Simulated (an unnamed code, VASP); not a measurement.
# C in two plane-wave programs

Wanted: the spread between two codes on one cell, functional and k mesh.

Method: plane waves, with VASP 6.6.1 beside it; relaxation of cell and atoms at LDA, in the unnamed code.

### Step 1. Starting point

It takes space group P6_3/mmc (No. 194, hexagonal). The conventional cell has a = 2.490 Å, b = 2.490 Å, c = 4.144 Å, α = 90.00°, β = 90.00°, γ = 120.00°. Nearest to C lie 4 C at 1.53 to 1.55 Å.

As a file:

```cif
data_structure
_symmetry_space_group_name_H-M 'P6_3/mmc'
_symmetry_Int_Tables_number 194
_cell_length_a 2.4900
_cell_length_b 2.4900
_cell_length_c 4.1440
_cell_angle_alpha 90.000
_cell_angle_beta 90.000
_cell_angle_gamma 120.000
_cell_volume 22.25
loop_
_atom_site_label
_atom_site_type_symbol
_atom_site_symmetry_multiplicity
_atom_site_Wyckoff_symbol
_atom_site_fract_x
_atom_site_fract_y
_atom_site_fract_z
_atom_site_occupancy
C1 C 4 f 0.33333 0.66667 0.56300 1
```

### Step 2. VASP: relaxation of cell and atoms, LDA

The relaxed volume is the usual yardstick between codes: its relative difference is about their pressure difference at one cell divided by the bulk modulus.

Lines of VASP's logs that name or quote its potential files are left out.

INCAR reads:

```
SYSTEM = C
PREC = Accurate
ENCUT = 520
EDIFF = 1E-07
NELM = 120
ISMEAR = 0
SIGMA = 0.02
LREAL = .FALSE.
ALGO = Normal
GGA = CA
NBANDS = 14
LASPH = .TRUE.
LORBIT = 11
LWAVE = .FALSE.
LCHARG = .FALSE.
KPAR = 4
IBRION = 2
NSW = 60
ISIF = 3
EDIFFG = -0.01
POTIM = 0.4
```

POSCAR reads:

```
C
1.0
    2.4899985900      0.0000000000      0.0000000000
   -1.2449993000      2.1564020300      0.0000000000
    0.0000000000      0.0000000000      4.1440000000
C
4
Direct
    0.3333333330      0.6666666670      0.5630000000
    0.6666666670      0.3333333330      0.0630000000
    0.3333333330      0.6666666670      0.9370000000
    0.6666666670      0.3333333330      0.4370000000
```

KPOINTS reads:

```
Automatic mesh
0
Gamma
11 11 6
0 0 0
```

The projector-augmented-wave data sets are C (LDA family, release 64).

Launch:

```bash
> mpirun -np 4 vasp_std
```

Numbers of over 12 decimals in the logs are rounded to 6 here.

Log:

```text
[banner, memory and clock lines left out]
running    4 mpi-ranks, on    1 nodes
 distrk:  each k-point on    1 cores,    4 groups
 distr:  one band on    1 cores,    1 groups

 POSCAR found type information on POSCAR C
 POSCAR found :  1 types and       4 ions
 LDA part: xc-table for (Slater(with rela. corr.)+CA(PZ))
 , standard interpolation
 POSCAR, INCAR and KPOINTS ok, starting setup
 FFT: planning ... GRIDC
 FFT: planning ... GRID_SOFT
 FFT: planning ... GRID
 WAVECAR not read
 entering main loop
       N       E                     dE             d eps       ncg     rms          rms(c)
DAV:   1     0.195711803740E+02    0.19571E+02   -0.86474E+03  1792   0.112E+03
DAV:   2    -0.400211979267E+02   -0.59592E+02   -0.55030E+02  2514   0.197E+02
DAV:   3    -0.420780775947E+02   -0.20569E+01   -0.20420E+01  2338   0.327E+01
DAV:   4    -0.420907947979E+02   -0.12717E-01   -0.12714E-01  2092   0.304E+00
DAV:   5    -0.420909309310E+02   -0.13613E-03   -0.13613E-03  2314   0.282E-01    0.825E+00
DAV:   6    -0.408306722506E+02    0.12603E+01   -0.83478E-01  1888   0.633E+00    0.479E+00
DAV:   7    -0.403912662891E+02    0.43941E+00   -0.94552E-01  2098   0.687E+00    0.104E+00
DAV:   8    -0.403902670499E+02    0.99924E-03   -0.17134E-02  2236   0.102E+00    0.477E-02
DAV:   9    -0.403902373307E+02    0.29719E-04   -0.14524E-04  2086   0.101E-01    0.267E-02
DAV:  10    -0.403902412964E+02   -0.39657E-05   -0.50148E-06  2368   0.190E-02    0.294E-03
DAV:  11    -0.403902412601E+02    0.36258E-07   -0.40604E-08  1532   0.188E-03
   1 F= -.40390241E+02 E0= -.40390241E+02  d E =-.403902E+02
[...]
2 F= -.40390074E+02 E0= -.40390074E+02  d E =0.167749E-03
[...]
3 F= -.40390829E+02 E0= -.40390829E+02  d E =-.588232E-03
[...]
4 F= -.40390819E+02 E0= -.40390819E+02  d E =0.107363E-04
 trial-energy change:    0.000011  1 .order    0.000011   -0.000107    0.000130
 step:   0.4051(harm=  0.4051)  dis= 0.00035  next Energy=   -40.390854 (dE=-0.243E-04)
 bond charge predicted
       N       E                     dE             d eps       ncg     rms          rms(c)
DAV:   1    -0.403908562049E+02   -0.37408E-04   -0.16673E-03  1834   0.339E-01    0.127E-02
DAV:   2    -0.403908551748E+02    0.10301E-05   -0.18381E-05  2320   0.343E-02    0.781E-03
DAV:   3    -0.403908539524E+02    0.12224E-05   -0.25362E-06  1978   0.117E-02    0.138E-03
DAV:   4    -0.403908539462E+02    0.61739E-08   -0.60350E-08  1352   0.208E-03
   5 F= -.40390854E+02 E0= -.40390854E+02  d E =-.244545E-04
 curvature:  -0.21 expect dE=-0.186E-07 dE for cont linesearch -0.724E-09
 trial: gam=-0.00389 g(F)=  0.805E-09 g(S)=  0.867E-07 ort = 0.655E-06 (trialstep = 0.796E+00)
 search vector abs. value=  0.845E-07
 reached required accuracy - stopping structural energy minimisation
```

Parts of OUTCAR (step 2):

```text
ion  position               nearest neighbor table
   1  0.333  0.667  0.563-   4 1.53   4 1.53   4 1.53   3 1.55
   2  0.667  0.333  0.063-   3 1.53   3 1.53   3 1.53   4 1.55
   3  0.333  0.667  0.937-   2 1.53   2 1.53   2 1.53   1 1.55
   4  0.667  0.333  0.437-   1 1.53   1 1.53   1 1.53   2 1.55

  LATTYP: Found a hexagonal cell.
 ALAT       =     2.4899985900
 C/A-ratio  =     1.6642579705

 Subroutine GETGRP returns: Found 24 space group operations
 (whereof 12 operations were pure point group operations)

The static configuration has the point symmetry D_3d.
 The point group associated with its full space group is D_6h.

 Found     64 irreducible k-points:

   k-points           NKPTS =     64   k-points in BZ     NKDIM =     64   number of bands    NBANDS=     14

   dimension x,y,z NGX =    20 NGY =   20 NGZ =   32
   dimension x,y,z NGXF=    40 NGYF=   40 NGZF=   64

   ENCUT  =  520.0 eV  38.22 Ry    6.18 a.u.   4.63  4.63  7.71*2*pi/ulx,y,z

   NELECT =      16.0000    total number of electrons

 k-points in reciprocal lattice and weights: Automatic mesh
   0.00000000  0.00000000  0.00000000       0.001
   0.09090909 -0.00000000  0.00000000       0.008
   0.18181818  0.00000000  0.00000000       0.008
   0.27272727  0.00000000  0.00000000       0.008
   0.36363636  0.00000000  0.00000000       0.008
   0.45454545  0.00000000  0.00000000       0.008
   0.09090909  0.09090909  0.00000000       0.008
   0.18181818  0.09090909  0.00000000       0.017
   0.27272727  0.09090909  0.00000000       0.017
[...]
0.27272727  0.27272727  0.50000000       0.008
   0.36363636  0.27272727  0.50000000       0.008

 average (electrostatic) potential at core
       1 -49.1627       2 -49.1627       3 -49.1627       4 -49.1627

 E-fermi :  10.5073

 k-point     1 :       0.0000    0.0000    0.0000
  band No.  band energies     occupation
    ...
      4       7.2323      2.00000
      5       7.2323      2.00000
      6       9.8542      2.00000
      7      10.3721      2.00000
      8      10.3721      2.00000
      9      15.3344      0.00000
     10      15.3344      0.00000
     11      15.7138      0.00000
     12      18.9641      0.00000
     13      19.9753      0.00000
    ...

 k-point     2 :       0.0909   -0.0000    0.0000
  band No.  band energies     occupation
    ...
      4       6.2285      2.00000
      5       6.8044      2.00000
      6       9.5206      2.00000
      7       9.5480      2.00000
      8       9.9936      2.00000
      9      15.4543      0.00000
     10      15.8852      0.00000
     11      16.0794      0.00000
     12      19.5692      0.00000
     13      20.1602      0.00000
    ...

 k-point     3 :       0.1818    0.0000    0.0000
  band No.  band energies     occupation
    ...
      4       3.9321      2.00000
      5       5.8707      2.00000
      6       7.5783      2.00000
      7       8.7037      2.00000
      8       9.1447      2.00000
      9      15.4551      0.00000
     10      16.7878      0.00000
     11      17.0488      0.00000
     12      20.5516      0.00000
     13      20.7448      0.00000
    ...

  Total       -0.0011241     -0.0011241      0.0025423      0.0000000      0.0000000      0.0000000
  in kB       -0.0812591     -0.0812591      0.1837752      0.0000000      0.0000000      0.0000000
  external PRESSURE =       0.0070856 kB  Pullay stress =       0.0000000 kB

  energy-cutoff  :      520.00
  volume of cell :       22.16
      direct lattice vectors                 reciprocal lattice vectors
     2.486130810  0.000000000 -0.000000000     0.402231450  0.232228437  0.000000000
    -1.243065410  2.153052434  0.000000000    -0.000000000  0.464456873 -0.000000000
    -0.000000000  0.000000000  4.140685262     0.000000000 -0.000000000  0.241505919

 POSITION                                       TOTAL-FORCE (eV/Angst)
 -----------------------------------------------------------------------------------
     -0.00000      1.43537      2.33051        -0.000000     -0.000000      0.000072
      1.24307      0.71768      0.26017         0.000000      0.000000      0.000072
     -0.00000      1.43537      3.88052        -0.000000     -0.000000     -0.000072
      1.24307      0.71768      1.81017         0.000000      0.000000     -0.000072
 -----------------------------------------------------------------------------------
    total drift:                                0.000000     -0.000000      0.000000

  FREE ENERGIE OF THE ION-ELECTRON SYSTEM (eV)
  ---------------------------------------------------
  free  energy   TOTEN  =       -40.3908539462 eV

  energy  without entropy=      -40.3908539462  energy(sigma->0) =      -40.39085395

 reached required accuracy - stopping structural energy minimisation

 total charge
# of ion       s       p       d       tot
------------------------------------------
    1        0.825   1.776   0.000   2.601
    2        0.825   1.776   0.000   2.601
    3        0.825   1.776   0.000   2.601
    4        0.825   1.776   0.000   2.601
--------------------------------------------------
tot          3.298   7.105   0.000  10.403

[... 3 further parts left out ...]
```

CONTCAR:

```
C
   1.00000000000000
     2.4861308099602817    0.0000000000089646   -0.0000000000000000
    -1.2430654099646108    2.1530524342450326    0.0000000000000000
    -0.0000000000000000    0.0000000000000000    4.1406852620256620
  C
     4
Direct
     0.3333333329999988    0.6666666670000012    0.5628320629183625
     0.6666666670000012    0.3333333329999988    0.0628320629183625
     0.3333333329999988    0.6666666670000012    0.9371679370816375
     0.6666666670000012    0.3333333329999988    0.4371679370816375
```

### Step 3. The unnamed code: relaxation of cell and atoms, LDA

The unnamed code runs on its default PAW (the set named soft_2) files.

The same cell, functional (in two slightly different forms), mesh and smearing now go to the unnamed code, which takes its cutoff from its data sets.

input.yaml reads:

```yaml
crystal:
  lattice:
    - [2.48999859, 0.0, 0.0]
    - [-1.2449993, 2.15640203, 0.0]
    - [0.0, 0.0, 4.144]
  atoms:
    - { symbol: C, position: [0.333333333, 0.666666667, 0.563] }
    - { symbol: C, position: [0.666666667, 0.333333333, 0.063] }
    - { symbol: C, position: [0.333333333, 0.666666667, 0.937] }
    - { symbol: C, position: [0.666666667, 0.333333333, 0.437] }
hamiltonian:
  xc: lda
  pseudopotentials: { kind: paw }
kpoints:
  mp_grid: { grid: [11, 11, 6] }
scf:
  occupations: { method: gaussian, width: 0.02 }
relax:
  f_tol: 0.01
  max_steps: 60
  cell: { stress_tol: 0.05 }
output:
  forces: true
  stress: true
  write_density: true
  write_potential: true
  elf: true
  volumetric_format: npy
```

Launch:

```bash
> dft run input.yaml --threads 4 --pin off --max-ram 9216MiB --backend cpu --events-out ev --progress --plain --runs-dir out
```

Log:

```text
Engine: dft, aarch64-unknown-linux-gnu
Pseudopotentials: kind: paw
Pseudopotential: C, paw, valence charge 4, recommended cutoff 420 eV (normal), C.paw
Functional definition: SPW92
  exchange = slater_x
  correlation = pw_c
Crystal: 4 atoms, lattice volume = 22.251 Å³
Basis set: ecut = 420 eV, 403 PW (Γ)
Bands: 12, of which v1, the nominal top of the filled ones, is band 8 counted from 1 (7 counted from 0)
Symmetry: 24 space group operations
Space group: P63/mmc (ITA 194), of the structure as read, at distance tolerance 2.8e-5 Å
k-points: 64 of 726
Non-local potential: C, projectors of the file, l = 0: 2, l = 1: 2, l = 2: 1
PAW form: soft (Blöchl's): semilocal exchange-correlation on the pseudo side does not see the compensation charge
PAW frozen core: C, regenerated for the run's functional, and the local potential with it (the file was generated under x = pbe(κ = 0.804, μ = 0.219515), c = pbe(β = 0.066725))
PAW one-centre angular grid: C, 110 points (default); XC on 64 Gauss nodes
Initial density: superposition of atomic densities (neutral atoms: chi_scale 0, normalization atom), corrected by the library's trained network
Initial wavefunctions: pseudopotential atomic-orbital guess
Functional: x = slater, c = lda
SCF iter   1: F=—  HF=-971.871653 eV  |F-HF|=—  |Δ(HF+E_count)|=         —  Δρ=8.70e-3  dr2=7.86e-3  ethr=1.77e-3  ⟨swp⟩=5.8  Hψ=4317  notcnv=0
preconditioner: auto → none  [insulator: Δε(μ)=3.206 eV  Ē_g=17.028 eV  σ=0.020 eV  W_gap=1.00  n_scr=2 (ndim 8)  ℏωp=31.5 eV  f_vac=0.000  D(μ)=0.00/eV (n_scr^D=0)  ε∞_Penn≈4.4]
SCF iter   2: F=—  HF=-971.868842 eV  |F-HF|=—  |Δ(HF+E_count)|=   2.81e-3  Δρ=3.91e-3  dr2=1.37e-3  ethr=4.91e-5  ⟨swp⟩=2.2  Hψ=1539  notcnv=0
SCF iter   3: F=—  HF=-971.868331 eV  |F-HF|=—  |Δ(HF+E_count)|=   5.11e-4  Δρ=2.96e-4  dr2=6.01e-6  ethr=8.56e-6  ⟨swp⟩=2.0  Hψ=1157  notcnv=0
SCF iter   4: F=—  HF=-971.868327 eV  |F-HF|=—  |Δ(HF+E_count)|=   3.56e-6  Δρ=1.76e-5  dr2=2.89e-8  ethr=3.76e-8  ⟨swp⟩=2.1  Hψ=1105  notcnv=0
iter 5 did not close the SCF: its close was put off for the readings that it lacked (scf_convergence_deferred on its scf_iter line)
SCF iter   5: F=-971.868327 eV  HF=-971.868327 eV  |F-HF|=6.06e-11  |Δ(HF+E_count)|=   7.06e-9  Δρ=5.23e-6  dr2=1.35e-9  ethr=1.80e-10  ⟨swp⟩=2.3  Hψ=1251  notcnv=0
SCF iter   6: F=-971.868327 eV  HF=-971.868327 eV  |F-HF|=3.75e-12  |Δ(HF+E_count)|=  8.04e-11  Δρ=3.58e-7  dr2=9.73e-12  ethr=8.47e-12  ⟨swp⟩=5.0  Hψ=3541  notcnv=0
SCF 1 converged in 6 iterations: F = -971.868327 eV  dr2 = 9.73e-12
  greatest PAW one-centre occupation: 0.640 electrons in one spin orbital (limit 2), on the C atom at site 3 (counted from 0), in its partial waves of l = 0
relax step   1: F+E_penalty+E_count = -971.86832709 eV  Δ(F+E_penalty+E_count) = +0.000e0 eV  max|allowed force component| = 6.101e-2 eV/Å  Δτ_max = 0.0000 Å  P = -3.375 GPa  Ω = 22.251 Å³  (6 SCF iters, accepted)
[... from here on, the SCF cycles and remarks between the steps are left out ...]
relax step   2: F+E_penalty+E_count = -971.87065847 eV  Δ(F+E_penalty+E_count) = -2.331e-3 eV  max|allowed force component| = 3.742e-2 eV/Å  Δτ_max = 0.0002 Å  P = -1.278 GPa  Ω = 22.153 Å³  energy of the carried Pulay correction = +8.257e-4 eV  (3 SCF iters, dr2 threshold 4.00e-7 eV, accepted)
relax step   3: F+E_penalty+E_count = -971.87144329 eV  Δ(F+E_penalty+E_count) = -7.848e-4 eV  max|allowed force component| = 8.338e-3 eV/Å  Δτ_max = 0.0003 Å  P = +0.030 GPa  Ω = 22.093 Å³  energy of the carried Pulay correction = +1.333e-3 eV  (3 SCF iters, dr2 threshold 4.00e-7 eV, accepted)
relax step   4: F+E_penalty+E_count = -971.87143279 eV  Δ(F+E_penalty+E_count) = +1.050e-5 eV  max|allowed force component| = 1.717e-5 eV/Å  Δτ_max = 0.0001 Å  P = -0.001 GPa  Ω = 22.094 Å³  energy of the carried Pulay correction = +1.320e-3 eV  (3 SCF iters, dr2 threshold 2.59e-8 eV, accepted)
relax step   5: F+E_penalty+E_count = -971.87017014 eV  Δ(F+E_penalty+E_count) = +1.263e-3 eV  max|allowed force component| = 9.764e-7 eV/Å  Δτ_max = 0.0000 Å  P = -0.092 GPa  Ω = 22.094 Å³  stress off target by 1.24e-1 GPa  SCF on the basis re-selected at this cell (its energy is not comparable with the rows above)  (4 SCF iters)
relax step   6: F+E_penalty+E_count = -971.87017894 eV  Δ(F+E_penalty+E_count) = -8.795e-6 eV  max|allowed force component| = 4.838e-3 eV/Å  Δτ_max = 0.0001 Å  P = -0.059 GPa  Ω = 22.092 Å³  energy of the carried Pulay correction = +1.213e-5 eV  (3 SCF iters, dr2 threshold 3.82e-8 eV, rejected (line search))
relax step   7: F+E_penalty+E_count = -971.87020753 eV  Δ(F+E_penalty+E_count) = -3.739e-5 eV  max|allowed force component| = 1.478e-4 eV/Å  Δτ_max = 0.0000 Å  P = +0.001 GPa  Ω = 22.090 Å³  energy of the carried Pulay correction = +3.585e-5 eV  (4 SCF iters, accepted)
relax step   8: F+E_penalty+E_count = -971.87017101 eV  Δ(F+E_penalty+E_count) = +3.653e-5 eV  max|allowed force component| = 1.196e-4 eV/Å  Δτ_max = 0.0000 Å  P = -0.001 GPa  Ω = 22.090 Å³  stress off target by 1.25e-3 GPa  SCF on the basis re-selected at this cell (its energy is not comparable with the rows above)  (2 SCF iters)
basis re-selected at this cell: Δ(F+E_penalty+E_count) = +3.653e-5 eV, ΔP = -0.002 GPa vs the last step (what re-selecting the basis moved, of the pressure what is left beyond the Pulay correction that the steps carried, after the strain that the cell walked since its last selection, with what the two solves' SCF thresholds leave and, on support functions, any second-order correction that the steps lacked; it is no m [...]
SCF converged after 2 iterations
Free energy (F): -971.870171 eV
Harris-Foulkes:  -971.870171 eV  (|F-HF|=2.76e-11)
Internal energy: -971.870171 eV  (E = F + TS)
E sigma→0 (E₀):  -971.870171 eV
Fermi energy:    15.464280 eV
--- Per-component energies (eV) ---
  E_band       = 71.589477
  E_kinetic    = 372.674336
  E_local      = -246.689203  (includes V_loc(G=0)·N_el)
  E_nonlocal   = 111.584813
  E_hartree    = 53.264783
  E_xc         = -194.388081
  E_vxc        = -242.018831  (∫ρ·V_xc dr)
  E_paw        = -367.357040  (= ΣΔE_a)
  E_vpaw       = -30.491262  (= ΣTr[D̂ρ^β])
  E_aug_tail   = 0.000041  (compensation charges beyond the density's cutoff)
  E_ewald      = -701.211150
  E_core_change = 0.251330  (= ΣΔE_core)
  E_smearing   = -0.000000  (= −TS)
  E_closure    = -0.000000  (closes the sum)
  Σ components = -971.870171   (vs F -971.870171, Δ=0.00e0)
--- Forces (eV/Å), atoms counted from 1 ---
  atom   1  C     -0.00000000    -0.00000000     0.00011962
  atom   2  C      0.00000000     0.00000000     0.00011962
  atom   3  C     -0.00000000    -0.00000000    -0.00011962
  atom   4  C      0.00000000     0.00000000    -0.00011962
  max |Σ_I F_I| component: 3.70e-17 eV/Å
--- Stress (GPa, compression-positive) ---
       -0.001247      -0.000000       0.000000
       -0.000000      -0.001247       0.000000
        0.000000       0.000000      -0.000802
  P = ⅓ Tr σ = -0.0011 GPa (-0.011 kbar)
--- Band table (eV; the first three rows and the last of 64) ---
  k-point 0: bands = [... 4 lower, 10.6965, 13.3290, 13.8513, 13.8513, 18.8238, 18.8238, 19.1984, 22.4661]
  k-point 1: bands = [... 4 lower, 10.8466, 12.1145, 13.5198, 13.5198, 19.1856, 19.1856, 19.8814, 22.4011]
  k-point 2: bands = [... 4 lower, 11.2826, 11.2826, 12.7694, 12.7694, 20.0570, 20.0570, 20.9544, 22.1787]
  k-point 63: bands = [... 4 lower, 4.3918, 4.3918, 9.3987, 9.3987, 21.3439, 21.3439, 23.0113, 23.0113]
--- Relaxed structure (6 steps of the walk, 5 accepted, 2 SCFs on fresh bases) ---
  F+E_penalty+E_count = -971.87017101 eV   max|allowed force component| = 1.196e-4 eV/Å   (the final SCF, on the basis selected at the relaxed cell)
  cell:  # Å, volume = 22.0897 Å³
    - [2.483262, 2.878941563638302e-9, 0.0]
    - [-1.241631, 2.150568, 0.0]
    - [0.0, 0.0, 4.136317]
  atoms:
    - { symbol: C, position: [0.333333, 0.666667, 0.562833] }
    - { symbol: C, position: [0.666667, 0.333333, 0.062833] }
    - { symbol: C, position: [0.333333, 0.666667, 0.937167] }
    - { symbol: C, position: [0.666667, 0.333333, 0.437167] }
```

Run time: 2.3 s. Hardware: 4 threads of Arm Neoverse V1, shared host; peak memory 0.32 GiB.

### Step 4. Side by side

Known differences besides the PAW data sets themselves: the two LDA forms differ slightly; both relaxations stop at a tolerance, which leaves soft axes loose, and VASP keeps its plane-wave basis; the cutoff is 420 eV in the unnamed code and 520 eV in VASP; the unnamed code makes its cores anew for this functional, VASP keeps those of its LDA data sets; the unnamed code adds a Pulay correction to the stress that steers its cell, VASP none. Total energies have different zeros and are not compared.

The two programs side by side:

```csv
quantity,unnamed code,VASP,difference
volume (Å³),22.09,22.16,-0.34 %
"edge a after relaxation, in the typed setting (Å)",2.483,2.486,-0.11 %
"edge c after relaxation, in the typed setting (Å)",4.136,4.141,-0.11 %
```

The walks stopped with 0.00 GPa left in the unnamed code and 0.00 GPa in VASP; each walk ends within a tolerance, so the volume difference is uncertain by about these residues over the bulk modulus, most in soft cells.

### Step 5. Summary of results

```json
{"difference in volume (relaxation of cell and atoms, LDA)": "-0.34 %"}
```

What this shows: The difference in volume is -0.34 % (relaxation of cell and atoms, LDA), within the 1.2 % picked in this series as the mark of a large difference, as far as the stopping tolerances let one tell. How closely two codes agree says nothing of how well the functional describes the real material.

[Lines on the potential files, build, host, timing and source positions are cut from VASP's logs without a mark.]

[Logs are printed without paths, hosts, clocks, repeated set-up lines and the standing remarks that a program may print on its own settings, such as how far it seeks lower states.]

[Hosts, paths, dates, database ids (printed as entryN), source tags and the programs' standing remarks are cut or masked in the printed files.]
